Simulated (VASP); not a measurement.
# Sn2Ru (I4/mcm) in VASP: further runs

The runs below take Sn2Ru through single point, with r2SCAN.

Program: VASP 6.6.1. These are calculated values, not measurements. Logs are shortened: lines on timing, memory, paths and dates and some standing lists are left out, and cuts for length are marked.

## 1. The cell of the first run

It takes space group I4/mcm (No. 140, tetragonal). The conventional cell has a = 6.189 Å, b = 6.189 Å, c = 5.581 Å, α = 90.00°, β = 90.00°, γ = 90.00°. Sn (site symmetry m2m) has 4 Ru at 2.71 Å and 11 Sn at 2.83 to 3.43 Å within 3.6 Å. Ru (site symmetry 422) has 8 Sn at 2.71 Å and 2 Ru at 2.79 Å within 3.6 Å.

## 2. Single point, r2SCAN (17.81 Å³/atom)

Contents of POSCAR:

```
Sn2Ru
1.0
   -3.0942500952      3.0942500952      2.7906901564
    3.0942500952     -3.0942500952      2.7906901564
    3.0942500952      3.0942500952     -2.7906901564
Sn Ru
4 2
Direct
    0.6616990181      0.1616990181      0.8233980362
    0.1616990181      0.3383009819      0.5000000000
    0.3383009819      0.8383009819      0.1766019638
    0.8383009819      0.6616990181      0.5000000000
    0.2500000000      0.2500000000      0.0000000000
    0.7500000000      0.7500000000      0.0000000000
```

Contents of INCAR.step1:

```
SYSTEM = Sn2Ru
ALGO = Normal
EDIFF = 1E-4
ENCUT = 520
GGA = PE
ISMEAR = 0
LASPH = .TRUE.
LCHARG = .FALSE.
LREAL = .FALSE.
LWAVE = .TRUE.
NBANDS = 51
NELM = 80
PREC = Accurate
SIGMA = 0.1
```

Contents of INCAR.step2:

```
SYSTEM = Sn2Ru
ALGO = Normal
EDIFF = 1E-6
ENCUT = 520
ISIF = 2
ISMEAR = 0
ISTART = 1
LASPH = .TRUE.
LCHARG = .FALSE.
LMIXTAU = .TRUE.
LREAL = .FALSE.
LWAVE = .FALSE.
METAGGA = R2SCAN
NBANDS = 51
NELM = 80
PREC = Accurate
SIGMA = 0.1
```

Contents of KPOINTS:

```
k-points
0
G
  8 8 8
  0 0 0
```

Potentials or basis: VASP PAW PBE potentials, release 64 (Sn_d, Ru_pv).

The run is started by

```
$ cat potpaw_PBE.64/Sn_d/POTCAR potpaw_PBE.64/Ru_pv/POTCAR > POTCAR
$ cp INCAR.step1 INCAR
$ mpirun -np 1 vasp_std > vasp.out
$ cp INCAR.step2 INCAR
$ mpirun -np 1 vasp_std > vasp.out
```

OUTCAR:

```text
SYSTEM = Sn2Ru
   EDIFF = 1E-6
   ENCUT = 520
   ISIF = 2
   ISMEAR = 0
   ISTART = 1
   LASPH = .TRUE.
   LREAL = .FALSE.
   METAGGA = R2SCAN
   NELM = 80
   PREC = Accurate

 ion  position               nearest neighbor table
   1  0.662  0.162  0.823-   5 2.71   6 2.71   5 2.71   6 2.71   3 2.83   3 3.19   3 3.19   4 3.28
                             2 3.28   2 3.28   4 3.28   4 3.43   2 3.43   2 3.43   4 3.43
   2  0.162  0.338  0.500-   6 2.71   5 2.71   5 2.71   6 2.71   4 2.83   4 3.19   4 3.19   1 3.28
                             3 3.28   3 3.28   1 3.28   1 3.43   3 3.43   1 3.43   3 3.43
   3  0.338  0.838  0.177-   5 2.71   6 2.71   5 2.71   6 2.71   1 2.83   1 3.19   1 3.19   4 3.28
                             2 3.28   4 3.28   2 3.28   4 3.43   2 3.43   4 3.43   2 3.43
   4  0.838  0.662  0.500-   5 2.71   6 2.71   6 2.71   5 2.71   2 2.83   2 3.19   2 3.19   3 3.28
                             1 3.28   1 3.28   3 3.28   3 3.43   1 3.43   1 3.43   3 3.43
   5  0.250  0.250  0.000-   3 2.71   1 2.71   2 2.71   2 2.71   4 2.71   4 2.71   3 2.71   1 2.71
                             6 2.79   6 2.79
   6  0.750  0.750  0.000-   3 2.71   1 2.71   4 2.71   4 2.71   2 2.71   2 2.71   1 2.71   3 2.71
                             5 2.79   5 2.79

  LATTYP: Found a body centered tetragonal cell.
 ALAT       =     6.1885001904
 C/A-ratio  =     0.9018954740

  Lattice vectors:

 A1 = (  -3.0942500952,   3.0942500952,   2.7906901564)
 A2 = (   3.0942500952,  -3.0942500952,   2.7906901564)
 A3 = (   3.0942500952,   3.0942500952,  -2.7906901564)

Analysis of symmetry for initial positions (statically):
=====================================================================
 Subroutine PRICEL returns:
 Original cell was already a primitive cell.

 Routine SETGRP: Setting up the symmetry group for a
 body centered tetragonal supercell.

 Subroutine GETGRP returns: Found 16 space group operations
 (whereof  8 operations were pure point group operations)
 out of a pool of 16 trial point group operations.

The static configuration has the point symmetry C_4h.
 The point group associated with its full space group is D_4h.

Analysis of symmetry for dynamics (positions and initial velocities):
=====================================================================
 Subroutine PRICEL returns:
 Original cell was already a primitive cell.

 Routine SETGRP: Setting up the symmetry group for a
 body centered tetragonal supercell.

 Subroutine GETGRP returns: Found 16 space group operations
 (whereof  8 operations were pure point group operations)
 out of a pool of 16 trial point group operations.

The dynamic configuration has the point symmetry C_4h.
 The point group associated with its full space group is D_4h.

 Subroutine INISYM returns: Found 16 space group operations
 (whereof  8 operations are pure point group operations),
 and found     1 'primitive' translations

----------------------------------------------------------------------------------------

                                     Primitive cell

  volume of cell :     106.8766

  direct lattice vectors                    reciprocal lattice vectors
    -3.094250095  3.094250095  2.790690156     0.000000000  0.161590041  0.179167149
     3.094250095 -3.094250095  2.790690156     0.161590041  0.000000000  0.179167149
     3.094250095  3.094250095 -2.790690156     0.161590041  0.161590041  0.000000000

  length of vectors
     5.190059619  5.190059619  5.190059619     0.241272064  0.241272064  0.228522828

  position of ions in fractional coordinates (direct lattice)
     0.661699018  0.161699018  0.823398036
     0.161699018  0.338300982  0.500000000
     0.338300982  0.838300982  0.176601964
     0.838300982  0.661699018  0.500000000
     0.250000000  0.250000000  0.000000000
     0.750000000  0.750000000  0.000000000

  ion indices of the primitive-cell ions
   primitive index   ion index
                 1           1
                 2           2
                 3           3
                 4           4
                 5           5
                 6           6

----------------------------------------------------------------------------------------

 KPOINTS: k-points

Automatic generation of k-mesh.
 Grid dimensions read from file:
 generate k-points for:    8    8    8

 Generating k-lattice:

  Cartesian coordinates                     Fractional coordinates (reciprocal lattice)
     0.000000000  0.020198755  0.022395894     0.125000000  0.000000000 -0.000000000
     0.020198755  0.000000000  0.022395894     0.000000000  0.125000000 -0.000000000
     0.020198755  0.020198755  0.000000000     0.000000000  0.000000000  0.125000000

  Length of vectors
     0.030159008  0.030159008  0.028565353

  Shift w.r.t. Gamma in fractional coordinates (k-lattice)
     0.000000000  0.000000000  0.000000000

 Subroutine IBZKPT returns following result:
 ===========================================

 Found     59 irreducible k-points:

 Following reciprocal coordinates:
            Coordinates               Weight
  0.000000  0.000000  0.000000      1.000000
  0.125000 -0.000000  0.000000      8.000000
  0.250000 -0.000000  0.000000      8.000000
  0.375000 -0.000000  0.000000      8.000000
  0.500000 -0.000000  0.000000      4.000000
  0.125000  0.125000  0.000000      8.000000
[... 16 lines left out ...]
  0.250000  0.125000  0.125000     16.000000
  0.375000  0.125000  0.125000      8.000000
 [... further k-points ...]
   k-points           NKPTS =     59   k-points in BZ     NKDIM =     59   number of bands    NBANDS=     51
   number of dos      NEDOS =    301   number of ions     NIONS =      6
   total plane-waves  NPLWV =  64000
   dimension x,y,z NGX =    40 NGY =   40 NGZ =   40
   dimension x,y,z NGXF=    80 NGYF=   80 NGZF=   80
   ions per type =               4   2
   NGX,Y,Z   is equivalent  to a cutoff of  12.81, 12.81, 12.81 a.u.
   NGXF,Y,Z  is equivalent  to a cutoff of  25.63, 25.63, 25.63 a.u.
 SYSTEM =  Sn2Ru
   PREC   = accura    normal or accurate (medium, high low for compatibility)
   ISTART =      1    job   : 0-new  1-cont  2-samecut
   ICHARG =      0    charge: 1-file 2-atom 10-const
   ISPIN  =      1    spin polarized calculation?
   LNONCOLLINEAR =      F non collinear calculations
   LSORBIT =      F    spin-orbit coupling
   LASPH  =      T    aspherical Exc in radial PAW
   ENCUT  =  520.0 eV  38.22 Ry    6.18 a.u.   9.65  9.65  9.65*2*pi/ulx,y,z
   NELM   =     80;   NELMIN=  2; NELMDL=  0     # of ELM steps
   EDIFF  = 0.1E-05   stopping-criterion for ELM
   LREAL  =      F    real-space projection
   EDIFFG = 0.1E-04   stopping-criterion for IOM
   NSW    =      0    number of steps for IOM
   IBRION =     -1    ionic relax: 0-MD 1-quasi-New 2-CG
   NFREE  =      0    steps in history (QN), initial steepest desc. (CG)
   ISIF   =      2    stress and relaxation
   ISYM   =      2    0-nonsym 1-usesym 2-fastsym
   POTIM  = 0.5000    time-step for ionic-motion
   TEBEG  =    0.0;   TEEND  =   0.0 temperature during run
   PSTRESS=    0.0 pullay stress
   NELECT =      84.0000    total number of electrons
   NUPDOWN=      -1.0000    fix difference up-down
   EMIN   =  10.00;   EMAX   =-10.00  energy-range for DOS
   EFERMI =   0.00;   METHOD = LEGACY
   ISMEAR =     0;   SIGMA  =   0.10  broadening in eV -4-tet -1-fermi 0-gaus
   EFERMI_NEDOS =   21; number of points for ismear=-14 and -15
   IALGO  =     38    algorithm
   IMIX   =      4    mixing-type and parameters
     AMIX     =   0.40;   BMIX     =  1.00
     AMIX_MAG =   1.60;   BMIX_MAG =  1.00
  volume/ion in A,a.u.               =      17.81       120.21
  Fermi-wavevector in a.u.,A,eV,Ry     =   1.510800  2.854999 31.055544  2.282518
  Thomas-Fermi vector in A             =   2.620942
   LORBIT       =      0    0 simple, 1 ext, 2 COOP (PROOUT), +10 PAW based schemes
   METAGGA = R2SCAN    functional components
   LHFCALC =     F    Hartree Fock is set to
   AEXX    =    0.0000 exact exchange contribution
   IVDW    =     0    specifies the selected vdW correction
   LEPSILON=     F    determine dielectric tensor
   LRPA    =     F    only Hartree local field effects (RPA)
 non-spin polarized calculation
 Gauss-broadening in eV      SIGMA  =   0.10
  energy-cutoff  :      520.00
  volume of cell :      106.88
 maximum number of plane-waves:      2905
   NGX = 19   NGY = 19   NGZ = 19

 number of electron      84.0000015 magnetization

 Free energy of the ion-electron system (eV)
  ---------------------------------------------------
  ext. energy  EPLUGINS =         0.00000000
  ---------------------------------------------------
  free energy    TOTEN  =      -149.87848488 eV

  energy without entropy =     -149.86261481  energy(sigma->0) =     -149.87054984

 E-fermi :  12.0346     XC(G=0): -13.5469

 val. band max:       12.0183471157   @ k =  -0.1250  -0.2500   0.1250
 cond. band min:      12.0347994766   @ k =  -0.1250   0.2500   0.1250
 fundamental gap:      0.0164523608
 Fermi energy:        12.0345512148

 k-point     1 :       0.0000    0.0000    0.0000
  band No.  band energies     occupation
      1     -31.7662      2.00000
      2     -31.4927      2.00000
      3     -31.4927      2.00000
      4     -31.4443      2.00000
      5     -31.4443      2.00000
      6     -31.3285      2.00000
[... 43 lines left out ...]
     50      18.4523      0.00000
     51      18.4523      0.00000

 k-point     2 :       0.1250   -0.0000    0.0000
  band No.  band energies     occupation
      1     -31.7501      2.00000
      2     -31.4910      2.00000
      3     -31.4910      2.00000
      4     -31.4463      2.00000
      5     -31.4463      2.00000
      6     -31.3457      2.00000
[... 43 lines left out ...]
     50      17.9619      0.00000
     51      18.5330      0.00000

 k-point     3 :       0.2500   -0.0000    0.0000
  band No.  band energies     occupation
      1     -31.7040      2.00000
      2     -31.4862      2.00000
      3     -31.4861      2.00000
      4     -31.4519      2.00000
      5     -31.4519      2.00000
      6     -31.3946      2.00000
[... 43 lines left out ...]
     50      17.2173      0.00000
     51      18.9726      0.00000
[... 1027 lines left out ...]
 k-point    23 :       0.2500    0.1250    0.1250
  band No.  band energies     occupation
      1     -31.6345      2.00000
      2     -31.4802      2.00000
      3     -31.4775      2.00000
      4     -31.4669      2.00000
      5     -31.4606      2.00000
      6     -31.4595      2.00000
[... 43 lines left out ...]
     50      17.1220      0.00000
     51      17.9247      0.00000

 k-point    24 :       0.3750    0.1250    0.1250
  band No.  band energies     occupation
      1     -31.5513      2.00000
      2     -31.5513      2.00000
      3     -31.4706      2.00000
      4     -31.4706      2.00000
      5     -31.4685      2.00000
      6     -31.4685      2.00000
[... 43 lines left out ...]
     50      16.8179      0.00000
     51      18.4821      0.00000

 [... further k-points ...]

------------------------ aborting loop because EDIFF is reached ----------------------------------------

  FORCE on cell =-STRESS in cart. coord.  units (eV):
  Direction    XX          YY          ZZ          XY          YZ          ZX
  --------------------------------------------------------------------------------------
  -------------------------------------------------------------------------------------
  Total       10.9670409     10.9670409     10.9747519      0.0000000     -0.0000000      0.0000000
  in kB      164.4059786    164.4059786    164.5215744      0.0000000     -0.0000000      0.0000000
  external PRESSURE =     164.4445105 kB  Pullay stress =       0.0000000 kB

 VOLUME and BASIS-vectors are now :
 -----------------------------------------------------------------------------
  energy-cutoff  :      520.00
  volume of cell :      106.88
      direct lattice vectors                 reciprocal lattice vectors
    -3.094250095  3.094250095  2.790690156     0.000000000  0.161590041  0.179167149
     3.094250095 -3.094250095  2.790690156     0.161590041  0.000000000  0.179167149
     3.094250095  3.094250095 -2.790690156     0.161590041  0.161590041  0.000000000

 POSITION                                       TOTAL-FORCE (eV/Angst)
 -----------------------------------------------------------------------------------
      1.00067      4.09492      0.00000        -0.022641     -0.022641      0.000000
      2.09358      1.00067      0.00000         0.022641     -0.022641      0.000000
      2.09358     -1.00067      2.79069         0.022641      0.022641     -0.000000
      1.00067      2.09358      2.79069        -0.022641      0.022641     -0.000000
      0.00000      0.00000      1.39535        -0.000000      0.000000     -0.000000
      0.00000      0.00000      4.18604        -0.000000     -0.000000     -0.000000
 -----------------------------------------------------------------------------------
    total drift:                               -0.000000      0.000000     -0.000000

  FREE ENERGIE OF THE ION-ELECTRON SYSTEM (eV)
  ---------------------------------------------------
  free  energy   TOTEN  =      -149.8784848793 eV

  energy  without entropy=     -149.8626148089  energy(sigma->0) =     -149.87054984
```

Run time: 11 min. Hardware: 1 thread of Intel Xeon Platinum 8488C (Sapphire Rapids), shared host; peak memory 0.42 GiB.

Results:

- Free energy: -149.8785 eV
- Pressure: 16.4 GPa
- Largest force: 0.032 eV/Å
- Band gap on the k mesh: zero (bands 42 and 43 overlap by 1.05 eV)

Forces in eV/Å, atoms in the order of the input:
```
Sn  -0.023 -0.023  0.000
Sn   0.023 -0.023  0.000
Sn   0.023  0.023  0.000
Sn  -0.023  0.023  0.000
Ru   0.000  0.000  0.000
Ru   0.000  0.000  0.000
```

Caveat: the cell stands under pressure; the PAW data sets were made with another functional, which shifts forces and pressure a little; spin-orbit coupling is left out, which moves the levels of the heavy elements.

## 3. Single point, r2SCAN

This run uses another cell than the first one, of 19.57 Å³/atom.

Contents of POSCAR:

```
Sn2Ru
1.0
   -3.1895432738      3.1895432738      2.8861842778
    3.1895432738     -3.1895432738      2.8861842778
    3.1895432738      3.1895432738     -2.8861842778
Sn Ru
4 2
Direct
    0.6631709190      0.1631709190      0.8263418381
    0.1631709190      0.3368290810      0.5000000000
    0.3368290810      0.8368290810      0.1736581619
    0.8368290810      0.6631709190      0.5000000000
    0.2500000000      0.2500000000      0.0000000000
    0.7500000000      0.7500000000      0.0000000000
```

Contents of INCAR.step1:

```
PREC = Accurate ; ENCUT = 520
ISMEAR = 0 ; SIGMA = 0.1
LREAL = False ; LASPH = True
NELM = 100 ; NBANDS = 51
GGA = PE ; ALGO = Normal
EDIFF = 1E-4 ; LWAVE = True
LCHARG = False
```

Contents of INCAR.step2:

```
PREC = Accurate ; ENCUT = 520
EDIFF = 1E-6 ; ISMEAR = 0
SIGMA = 0.1 ; LREAL = False
LASPH = True ; NELM = 100
ALGO = Normal ; ISIF = 2
LWAVE = False ; LCHARG = False
METAGGA = R2SCAN ; LMIXTAU = True
NBANDS = 51 ; ISTART = 1
```

Contents of KPOINTS:

```
regular mesh
0
Gamma
  8 8 8
```

Potentials or basis: VASP PAW PBE potentials, release 64 (Sn_d, Ru_pv).

The run is started by

```
$ cat potpaw_PBE.64/Sn_d/POTCAR potpaw_PBE.64/Ru_pv/POTCAR > POTCAR
$ cp INCAR.step1 INCAR
$ mpirun -np 1 vasp_std > vasp.out
$ cp INCAR.step2 INCAR
$ mpirun -np 1 vasp_std > vasp.out
```

Wall time 8.3 min (1 thread of Intel Xeon 6975P-C (Granite Rapids), shared host); peak memory 0.43 GiB.

It converged, with:

```yaml
Free_energy: -150.3912 eV
Pressure: 0.4 GPa
Largest_force: 0.021 eV/Å
Band_gap_on_the_k_mesh: zero (bands 42 and 43 overlap by 0.93 eV)
```

Forces in eV/Å, atoms in the order of the input:
```
Sn  -0.015 -0.015  0.000
Sn   0.015 -0.015  0.000
Sn   0.015  0.015  0.000
Sn  -0.015  0.015  0.000
Ru   0.000  0.000  0.000
Ru   0.000  0.000  0.000
```

Levels at points of the mesh, in eV from the Fermi level:
```tsv
k point	band 38	band 39	band 40	band 41	band 42	band 43	band 44	band 45	band 46	band 47
(0.00, 0.00, 0.00)	-2.04	-1.75	-1.14	-1.03	-0.65	-0.28	-0.28	1.63	1.63	1.83
(0.50, 0.00, 0.00)	-2.29	-0.97	-0.97	-0.26	-0.26	1.00	1.00	2.56	2.56	4.00
(0.50, 0.50, 0.00)	-1.80	-1.24	-1.01	-0.99	-0.64	-0.28	2.36	2.40	2.55	3.63
(0.50, 0.50, 0.50)	-1.21	-0.65	-0.60	-0.60	0.00	1.72	1.74	3.31	3.31	4.12
```

Caveat: the PAW data sets were made with another functional, which shifts forces and pressure a little; spin-orbit coupling is left out, which moves the levels of the heavy elements.

The gap in the log of VASP goes by the Fermi energy; the results here count the filled bands.